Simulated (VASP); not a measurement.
# NiS: what each functional gives, and what it costs, part 2 of 5

Aim: the band gap of NiS at many levels of theory on one cell, with the cost of each. LASPH is on for some levels and off for others; the table marks which. The start is a cell from a database of measured crystal structures.

VASP 6.6.1, plane waves and PAW; the level of theory is named at each step.

Still holding for the runs below: The k-mesh is coarse for a metal.

So far. Step 2 (Bands with LDA): There is no gap at this level.

The database entry behind the starting cell differs from later determinations by our own check (about 0.4 % short), so it need not match the best structure at ambient conditions.

## (3) Bands with PBEsol

This step: PBEsol, spin-polarised from a ferromagnetic start; plane waves and PAW (Ni, S) (VASP 6.6.1).

PBEsol restores the gradient expansion of exchange and is tuned for the cells of solids.

Contents of INCAR:

```
SYSTEM = NiS
PREC = Accurate
ENCUT = 400
EDIFF = 1E-06
NELM = 100
ISMEAR = 0
SIGMA = 0.02
LREAL = .FALSE.
ALGO = Normal
GGA = PS
NBANDS = 32
ISPIN = 2
MAGMOM = 1 1 0 0
LMAXMIX = 4
LORBIT = 11
LWAVE = .FALSE.
LCHARG = .FALSE.
KPAR = 8
```

Contents of POSCAR:

```
NiS
1.0
    3.4250000000      0.0000000000      0.0000000000
   -1.7125000000      2.9661370080      0.0000000000
    0.0000000000      0.0000000000      5.3400000000
Ni S
2 2
Direct
    0.0000000000      0.0000000000      0.0000000000
    0.0000000000      0.0000000000      0.5000000000
    0.3333333333      0.6666666667      0.2500000000
    0.6666666667      0.3333333333      0.7500000000
```

Contents of KPOINTS:

```
Automatic mesh
0
Gamma
5 5 3
0 0 0
```

Contents of KPOINTS_OPT:

```
Line mode
16
Line-mode
Reciprocal
  0.00000000   0.00000000   0.00000000 GAMMA
  0.50000000   0.00000000   0.00000000 M

  0.50000000   0.00000000   0.00000000 M
  0.33333333   0.33333333   0.00000000 K

  0.33333333   0.33333333   0.00000000 K
  0.00000000   0.00000000   0.00000000 GAMMA

  0.00000000   0.00000000   0.00000000 GAMMA
  0.00000000   0.00000000   0.50000000 A

  0.00000000   0.00000000   0.50000000 A
  0.50000000   0.00000000   0.50000000 L

  0.50000000   0.00000000   0.50000000 L
  0.33333333   0.33333333   0.50000000 H

  0.33333333   0.33333333   0.50000000 H
  0.00000000   0.00000000   0.50000000 A

  0.50000000   0.00000000   0.50000000 L
  0.50000000   0.00000000   0.00000000 M

  0.33333333   0.33333333   0.00000000 K
  0.33333333   0.33333333   0.50000000 H
```

Potentials, in the order of the species: Ni and S (PBE family, release 64).

Started as:

```
mpirun -np 8 vasp_std
```

Output:

```text
[banner, memory and clock lines left out]
running    8 mpi-ranks, on    1 nodes
 distrk:  each k-point on    1 cores,    8 groups
 distr:  one band on    1 cores,    1 groups

 POSCAR found type information on POSCAR NiS
 POSCAR found :  2 types and       4 ions
 [... a notice as in an earlier step ...]

 [... a notice as in an earlier step ...]

 LDA part: xc-table for (Slater+PW92), standard interpolation
 POSCAR, INCAR and KPOINTS ok, starting setup
 FFT: planning ... GRIDC
 FFT: planning ... GRID_SOFT
 FFT: planning ... GRID
 WAVECAR not read
 entering main loop
       N       E                     dE             d eps       ncg     rms          rms(c)
DAV:   1     0.193246008079E+03    0.19325E+03   -0.11370E+04  1312   0.959E+02
DAV:   2    -0.649018873486E+01   -0.19974E+03   -0.17964E+03  1360   0.238E+02
DAV:   3    -0.242322095374E+02   -0.17742E+02   -0.16815E+02  1536   0.762E+01
DAV:   4    -0.246715336160E+02   -0.43932E+00   -0.43815E+00  1472   0.121E+01
DAV:   5    -0.246836045439E+02   -0.12071E-01   -0.12070E-01  1736   0.203E+00    0.206E+01
DAV:   6    -0.270801246570E+02   -0.23965E+01   -0.17250E+01  1576   0.755E+01    0.244E+01
DAV:   7    -0.223878412052E+02    0.46923E+01   -0.75063E+00  1600   0.584E+01    0.709E+00
DAV:   8    -0.224127004708E+02   -0.24859E-01   -0.37850E-01  1600   0.425E+00    0.317E+00
DAV:   9    -0.224105883170E+02    0.21122E-02   -0.14538E-02  1776   0.970E-01    0.107E+00
DAV:  10    -0.224113900757E+02   -0.80176E-03   -0.31495E-03  1888   0.101E+00    0.432E-01
DAV:  11    -0.224120938242E+02   -0.70375E-03   -0.18556E-03  1800   0.351E-01    0.221E-01
DAV:  12    -0.224122856005E+02   -0.19178E-03   -0.20040E-04  1664   0.124E-01    0.126E-01
DAV:  13    -0.224123454376E+02   -0.59837E-04   -0.46178E-05  1712   0.777E-02    0.426E-02
DAV:  14    -0.224123520073E+02   -0.65698E-05   -0.92732E-06  1496   0.233E-02    0.155E-02
DAV:  15    -0.224123515951E+02    0.41224E-06   -0.91141E-07  1104   0.104E-02
   1 F= -.22412352E+02 E0= -.22411671E+02  d E =-.136066E-02  mag=    -0.3194
 Start KPOINTS_OPT (optional k-point list driver)
k-point batch [1-10\144]
       N       E                     dE             ncg
DAV:   1     0.359394672195E+04    0.10909E+04     1288
DAV:   2     0.153697891329E+04   -0.20570E+04     1376
DAV:   3     0.135587958458E+04   -0.18110E+03     1440
DAV:   4     0.135170355170E+04   -0.41760E+01     1520
DAV:   5     0.135159361957E+04   -0.10993E+00     1672
DAV:   6     0.135159028822E+04   -0.33313E-02     1504
DAV:   7     0.135159011471E+04   -0.17351E-03     1864
DAV:   8     0.135159011380E+04   -0.91264E-06     1152
[...]
k-point batch [141-144\144]
       N       E                     dE             ncg
DAV:   1     0.811014836226E+04   -0.31973E+04      520
DAV:   2     0.732022222659E+04   -0.78993E+03      568
DAV:   3     0.725518409012E+04   -0.65038E+02      632
DAV:   4     0.725375416952E+04   -0.14299E+01      616
DAV:   5     0.725371016739E+04   -0.44002E-01      712
DAV:   6     0.725370824526E+04   -0.19221E-02      672
DAV:   7     0.725370819823E+04   -0.47033E-04      768
DAV:   8     0.725370819810E+04   -0.13175E-06      456
```

Run time: 14 s. Hardware: 8 MPI ranks of Intel Xeon 6975P-C (Granite Rapids), shared host; peak memory 1.6 GiB; 1.8 min of CPU time.

OUTCAR, selected parts (step 3):

```text
 Found     10 irreducible k-points:

   NELECT =      32.0000    total number of electrons

 E-fermi :   8.4976

 spin component 1
 k-point     1 :       0.0000    0.0000    0.0000
  band No.  band energies     occupation
    ...
     12       6.9613      1.00000
     13       7.0459      1.00000
     14       7.0459      1.00000
     15       7.5550      1.00000
     16       8.0752      1.00000
     17      10.0323      0.00000
     18      10.0323      0.00000
     19      12.0962      0.00000
     20      12.7435      0.00000
     21      15.2566      0.00000
    ...

 k-point     2 :       0.2000    0.0000    0.0000
  band No.  band energies     occupation
    ...
     11       6.8349      1.00000
     12       6.9195      1.00000
     13       7.0377      1.00000
     14       7.2351      1.00000
     15       7.9680      1.00000
     16       8.6875      0.00000
     17       8.7060      0.00000
     18       9.8376      0.00000
     19      13.4089      0.00000
     20      14.3863      0.00000
    ...

 k-point     3 :       0.4000    0.0000    0.0000
  band No.  band energies     occupation
    ...
     12       6.8722      1.00000
     13       6.8962      1.00000
     14       7.0796      1.00000
     15       7.4574      1.00000
     16       7.8116      1.00000
     17       9.1485      0.00000
     18      10.0368      0.00000
     19      13.0208      0.00000
     20      13.3904      0.00000
     21      13.5828      0.00000
    ...

 k-point     4 :       0.2000    0.2000    0.0000
  band No.  band energies     occupation
    ...
     11       6.8543      1.00000
     12       6.8795      1.00000
     13       7.0307      1.00000
     14       7.0764      1.00000
     15       7.7389      1.00000
     16       8.6467      0.00000
     17       8.6902      0.00000
     18       9.0332      0.00000
     19      12.7612      0.00000
     20      14.8441      0.00000
    ...

  Total       -2.2594663     -2.2594663     -4.0760047      0.0000000     -0.0000000      0.0000000
  in kB      -66.7303516    -66.7303516   -120.3794136      0.0000000     -0.0000000      0.0000000
  external PRESSURE =     -84.6133723 kB  Pullay stress =       0.0000000 kB

 POSITION                                       TOTAL-FORCE (eV/Angst)
 -----------------------------------------------------------------------------------
      0.00000      0.00000      0.00000         0.000000      0.000000     -0.000000
      0.00000      0.00000      2.67000         0.000000      0.000000     -0.000000
     -0.00000      1.97742      1.33500        -0.000000      0.000000     -0.000000
      1.71250      0.98871      4.00500         0.000000     -0.000000      0.000000
 -----------------------------------------------------------------------------------
    total drift:                               -0.000000      0.000000      0.000000

  FREE ENERGIE OF THE ION-ELECTRON SYSTEM (eV)
  ---------------------------------------------------
  free  energy   TOTEN  =       -22.4123515951 eV

  energy  without entropy=      -22.4109909395  energy(sigma->0) =      -22.41167127

 total charge
# of ion       s       p       d       tot
------------------------------------------
    1        0.388   0.451   8.408   9.248
    2        0.388   0.451   8.408   9.248
    3        1.346   2.262   0.000   3.608
    4        1.346   2.262   0.000   3.608
--------------------------------------------------
tot          3.469   5.426  16.817  25.712

 magnetization (x)
# of ion       s       p       d       tot
------------------------------------------
    1       -0.003  -0.003  -0.110  -0.116
    2       -0.003  -0.003  -0.110  -0.116
    3       -0.004  -0.026   0.000  -0.030
    4       -0.004  -0.026   0.000  -0.030
--------------------------------------------------
tot         -0.015  -0.058  -0.220  -0.293

[... 9 parts as in an earlier step ...]

[... 9 further parts left out ...]
```

The magnetic state follows from one typed start and may not be the lowest. LASPH is off, so gradient terms of the non-spherical density inside the spheres are left out; for open d or f shells this can shift gaps and moments. The PAW data sets were made with PBE, which is usual practice but a small mismatch for other functionals. At this level the cell is under a tension of 8.5 GPa, so at these settings it is away from equilibrium.

This step gave:

- SCF cycles: 15
- free energy (TOTEN): -22.41 eV
- energy at zero smearing: -22.41 eV
- Fermi energy: 8.498 eV
- pressure: -8.461 GPa
- moment of the cell, from the last line of the log: -0.3194 μB

Spin up. The electronic bands at the labelled points (eV, zero at the Fermi level; # counts the bands kept):

| point | #11 | #12 | #13 | #14 | #15 | #16 | #17 | #18 |
| --- | --- | --- | --- | --- | --- | --- | --- | --- |
| Γ | -1.45 | -1.45 | -0.94 | -0.42 | 1.54 | 1.54 | 3.60 | 4.25 |
| 0.47 of the way | -1.46 | -1.29 | -0.58 | -0.03 | 0.37 | 1.35 | 4.88 | 6.01 |
| M | -1.65 | -1.39 | -1.22 | -0.73 | 0.61 | 1.59 | 4.49 | 4.79 |
| 0.53 of the way | -1.61 | -1.32 | -1.27 | -0.43 | 0.22 | 0.42 | 3.35 | 6.02 |
| K | -1.61 | -1.34 | -0.68 | -0.68 | -0.19 | -0.19 | 2.76 | 7.67 |
| 0.53 of the way | -1.47 | -1.28 | -0.61 | 0.35 | 0.49 | 0.50 | 5.43 | 6.15 |
| Γ | -1.45 | -1.45 | -0.94 | -0.42 | 1.54 | 1.54 | 3.60 | 4.25 |
| 0.47 of the way | -1.60 | -0.78 | -0.59 | -0.59 | 1.33 | 1.33 | 4.08 | 5.03 |
| A | -1.54 | -1.54 | 0.57 | 0.57 | 0.57 | 0.57 | 5.25 | 5.25 |
| 0.53 of the way | -1.12 | -1.12 | -0.37 | -0.37 | 0.13 | 0.13 | 4.73 | 4.73 |
| L | -1.46 | -1.46 | -0.33 | -0.33 | 0.39 | 0.39 | 3.45 | 3.45 |
| 0.53 of the way | -1.53 | -1.53 | -0.92 | -0.92 | 1.04 | 1.04 | 4.43 | 4.43 |
| H | -1.36 | -1.36 | -1.17 | -1.17 | 1.31 | 1.31 | 5.42 | 5.42 |
| 0.47 of the way | -1.12 | -1.12 | -0.81 | -0.81 | 0.40 | 0.40 | 5.46 | 5.46 |
| A | -1.54 | -1.54 | 0.57 | 0.57 | 0.57 | 0.57 | 5.25 | 5.25 |
| jump to L | -1.46 | -1.46 | -0.33 | -0.33 | 0.39 | 0.39 | 3.45 | 3.45 |
| 0.47 of the way | -1.58 | -1.31 | -1.19 | -0.39 | 0.78 | 0.79 | 3.01 | 4.64 |
| M | -1.65 | -1.39 | -1.22 | -0.73 | 0.61 | 1.59 | 4.49 | 4.79 |
| jump to K | -1.61 | -1.34 | -0.68 | -0.68 | -0.19 | -0.19 | 2.76 | 7.67 |
| 0.53 of the way | -1.51 | -1.48 | -0.99 | -0.99 | 0.62 | 0.62 | 3.92 | 6.59 |
| H | -1.36 | -1.36 | -1.17 | -1.17 | 1.31 | 1.31 | 5.42 | 5.42 |

Of the projections kept (Ni, S), the largest for each band there; the rest of the weight can lie on other orbitals:

| point | #11 | #12 | #13 | #14 | #15 | #16 | #17 | #18 |
| --- | --- | --- | --- | --- | --- | --- | --- | --- |
| Γ | Ni 1.00 | Ni 1.00 | S 0.94 | Ni 0.97 | Ni 0.62 | Ni 0.62 | Ni 0.60 | Ni 0.51 |
| M | Ni 0.98 | Ni 1.00 | Ni 1.00 | Ni 0.91 | Ni 0.84 | Ni 0.58 | Ni 0.70 | Ni 0.89 |
| K | Ni 1.00 | Ni 1.00 | Ni 0.90 | Ni 0.90 | Ni 0.84 | Ni 0.84 | Ni 1.00 | Ni 0.53 |
| Γ | Ni 1.00 | Ni 1.00 | S 0.94 | Ni 0.97 | Ni 0.62 | Ni 0.62 | Ni 0.60 | Ni 0.51 |
| A | Ni 0.86 | Ni 0.86 | Ni 0.58 | Ni 0.58 | Ni 0.58 | Ni 0.58 | Ni 0.64 | Ni 0.64 |
| L | Ni 0.98 | Ni 0.98 | Ni 0.77 | Ni 0.77 | Ni 0.74 | Ni 0.74 | Ni 0.69 | Ni 0.69 |

Spin down. The electronic bands at the labelled points (eV, zero at the Fermi level; # counts the bands kept):

| point | #11 | #12 | #13 | #14 | #15 | #16 | #17 | #18 |
| --- | --- | --- | --- | --- | --- | --- | --- | --- |
| Γ | -1.57 | -1.57 | -0.98 | -0.52 | 1.43 | 1.43 | 3.57 | 4.21 |
| 0.47 of the way | -1.57 | -1.36 | -0.68 | -0.15 | 0.28 | 1.24 | 4.84 | 5.96 |
| M | -1.74 | -1.49 | -1.31 | -0.87 | 0.50 | 1.49 | 4.46 | 4.74 |
| 0.53 of the way | -1.75 | -1.41 | -1.36 | -0.56 | 0.11 | 0.31 | 3.31 | 5.97 |
| K | -1.73 | -1.44 | -0.79 | -0.79 | -0.31 | -0.31 | 2.71 | 7.62 |
| 0.53 of the way | -1.58 | -1.36 | -0.71 | 0.24 | 0.39 | 0.39 | 5.39 | 6.10 |
| Γ | -1.57 | -1.57 | -0.98 | -0.52 | 1.43 | 1.43 | 3.57 | 4.21 |
| 0.47 of the way | -1.65 | -0.88 | -0.68 | -0.68 | 1.22 | 1.22 | 4.05 | 4.99 |
| A | -1.62 | -1.62 | 0.47 | 0.47 | 0.47 | 0.47 | 5.21 | 5.21 |
| 0.53 of the way | -1.22 | -1.22 | -0.48 | -0.48 | 0.02 | 0.02 | 4.69 | 4.69 |
| L | -1.55 | -1.55 | -0.44 | -0.44 | 0.27 | 0.27 | 3.42 | 3.42 |
| 0.53 of the way | -1.64 | -1.64 | -1.04 | -1.04 | 0.93 | 0.93 | 4.40 | 4.40 |
| H | -1.51 | -1.51 | -1.26 | -1.26 | 1.20 | 1.20 | 5.39 | 5.39 |
| 0.47 of the way | -1.21 | -1.21 | -0.93 | -0.93 | 0.29 | 0.29 | 5.42 | 5.42 |
| A | -1.62 | -1.62 | 0.47 | 0.47 | 0.47 | 0.47 | 5.21 | 5.21 |
| jump to L | -1.55 | -1.55 | -0.44 | -0.44 | 0.27 | 0.27 | 3.42 | 3.42 |
| 0.47 of the way | -1.68 | -1.41 | -1.30 | -0.53 | 0.68 | 0.69 | 2.97 | 4.59 |
| M | -1.74 | -1.49 | -1.31 | -0.87 | 0.50 | 1.49 | 4.46 | 4.74 |
| jump to K | -1.73 | -1.44 | -0.79 | -0.79 | -0.31 | -0.31 | 2.71 | 7.62 |
| 0.53 of the way | -1.63 | -1.58 | -1.10 | -1.10 | 0.51 | 0.51 | 3.88 | 6.56 |
| H | -1.51 | -1.51 | -1.26 | -1.26 | 1.20 | 1.20 | 5.39 | 5.39 |

Of the projections kept (Ni, S), the largest for each band there; the rest of the weight can lie on other orbitals:

| point | #11 | #12 | #13 | #14 | #15 | #16 | #17 | #18 |
| --- | --- | --- | --- | --- | --- | --- | --- | --- |
| Γ | Ni 1.00 | Ni 1.00 | S 0.94 | Ni 0.97 | Ni 0.61 | Ni 0.61 | Ni 0.60 | Ni 0.51 |
| M | Ni 0.98 | Ni 1.00 | Ni 1.00 | Ni 0.91 | Ni 0.84 | Ni 0.57 | Ni 0.70 | Ni 0.89 |
| K | Ni 1.00 | Ni 1.00 | Ni 0.89 | Ni 0.89 | Ni 0.84 | Ni 0.84 | Ni 1.00 | Ni 0.53 |
| Γ | Ni 1.00 | Ni 1.00 | S 0.94 | Ni 0.97 | Ni 0.61 | Ni 0.61 | Ni 0.60 | Ni 0.51 |
| A | Ni 0.86 | Ni 0.86 | Ni 0.57 | Ni 0.57 | Ni 0.57 | Ni 0.57 | Ni 0.63 | Ni 0.63 |
| L | Ni 0.98 | Ni 0.98 | Ni 0.76 | Ni 0.76 | Ni 0.73 | Ni 0.73 | Ni 0.69 | Ni 0.69 |

Spin moment in the PAW sphere by atom:

| atom | spin moment in the PAW sphere (μB) |
| --- | --- |
| Ni1 | -0.116 |
| Ni2 | -0.116 |
| S3 | -0.030 |
| S4 | -0.030 |

There is no gap at this level.

[end of part 2 of 5]

[Lines on the potential files, build, host, timing and source positions are cut from VASP's logs without a mark.]

[Logs are printed without paths, hosts, clocks, repeated set-up lines and the standing remarks that a program may print on its own settings, such as how far it seeks lower states.]

[Hosts, paths, dates, database ids (printed as entryN), source tags and the programs' standing remarks are cut or masked in the printed files.]

[A measured line is paired with the nearest computed mode of its activity, which favours agreement.]

[In band tables of VASP the shares of atoms and orbitals are scaled to a sum of 1 inside the atoms' spheres.]
